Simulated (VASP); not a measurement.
Here is a VASP 6.6.1 calculation.

INCAR

```
SYSTEM = Si3BC8N16
ALGO = Fast
EDIFF = 1E-6
ENCUT = 520
GGA = PE
ISIF = 2
ISMEAR = -1
LASPH = .TRUE.
LCHARG = .FALSE.
LREAL = Auto
LWAVE = .FALSE.
NBANDS = 84
NELECT = 128.0
NELM = 100
PREC = Accurate
SIGMA = 0.01
```

File KPOINTS:

```
k-points
0
G
  3 3 3
  0 0 0
```

POSCAR

```
Si3BC8N16
1.0
    0.0000000000      6.1885000000      6.1885000000
    6.1885000000      0.0000000000      6.1885000000
    6.1885000000      6.1885000000      0.0000000000
B Si C N
1 3 8 16
Direct
    0.0000000000      0.0000000000      0.0000000000
    0.5000000000      0.5000000000      0.5000000000
    0.2500000000      0.2500000000      0.2500000000
    0.7500000000      0.7500000000      0.7500000000
    0.3749989536      0.3749989536      0.3749989536
    0.8797127765      0.8797127765      0.8797127765
    0.8750031392      0.3749989536      0.3749989536
    0.3608616705      0.8797127765      0.8797127765
    0.3749989536      0.3749989536      0.8750031392
    0.8797127765      0.8797127765      0.3608616705
    0.3749989536      0.8750031392      0.3749989536
    0.8797127765      0.3608616705      0.8797127765
    0.4283554782      0.4283554782      0.4283554782
    0.9338280664      0.9338280664      0.9338280664
    0.0350713627      0.3216428791      0.3216428791
    0.5269083603      0.8243638799      0.8243638799
    0.4283554782      0.4283554782      0.7149335653
    0.9338280664      0.9338280664      0.1985158009
    0.3216428791      0.0350713627      0.3216428791
    0.8243638799      0.5269083603      0.8243638799
    0.7149335653      0.4283554782      0.4283554782
    0.1985158009      0.9338280664      0.9338280664
    0.3216428791      0.3216428791      0.3216428791
    0.8243638799      0.8243638799      0.8243638799
    0.4283554782      0.7149335653      0.4283554782
    0.9338280664      0.1985158009      0.9338280664
    0.3216428791      0.3216428791      0.0350713627
    0.8243638799      0.8243638799      0.5269083603
```

Potentials or basis: VASP PAW PBE potentials, release 64 (B, Si, C, N).

Launch:

```sh
$ cat potpaw_PBE.64/B/POTCAR potpaw_PBE.64/Si/POTCAR potpaw_PBE.64/C/POTCAR potpaw_PBE.64/N/POTCAR > POTCAR
$ mpirun -np 1 vasp_std > vasp.out
```

Task: What does it give for the largest force?

Result: 0.380 eV/Å.

Task: What does it give for the band gap on the k mesh?

Result: 3.06 eV, direct.

Forces on the atoms (eV/Å):
```
B    0.000  0.000  0.000
Si   0.000  0.000  0.000
Si   0.000  0.000  0.000
Si   0.000  0.000  0.000
C    0.003  0.003  0.003
C   -0.067 -0.067 -0.067
C    0.003 -0.003 -0.003
C   -0.067  0.067  0.067
C   -0.003 -0.003  0.003
C    0.067  0.067 -0.067
C   -0.003  0.003 -0.003
C    0.067 -0.067  0.067
N    0.219  0.219  0.219
N    0.170  0.170  0.170
N   -0.217  0.217  0.217
N   -0.106  0.106  0.106
N   -0.219 -0.219  0.219
N   -0.170 -0.170  0.170
N    0.217 -0.217  0.217
N    0.106 -0.106  0.106
N    0.219 -0.219 -0.219
N    0.170 -0.170 -0.170
N   -0.217 -0.217 -0.217
N   -0.106 -0.106 -0.106
N   -0.219  0.219 -0.219
N   -0.170  0.170 -0.170
N    0.217  0.217 -0.217
N    0.106  0.106 -0.106
```

Caveat: the cell carries a net charge on a neutralising background, which shifts energy and pressure; the cell is charged against a uniform background, so pressure and absolute levels hang on convention; the standard files for N, O and F lose accuracy on very short bonds. PBE gaps usually lie below the measured ones, often by a third to a half.

Timing: the PBE single point behind this (28 atoms in its input) needed 4.5 min (wall time) on one MPI rank of Intel Xeon 6975P-C (Granite Rapids). The host was shared with other jobs, which can slow a run.
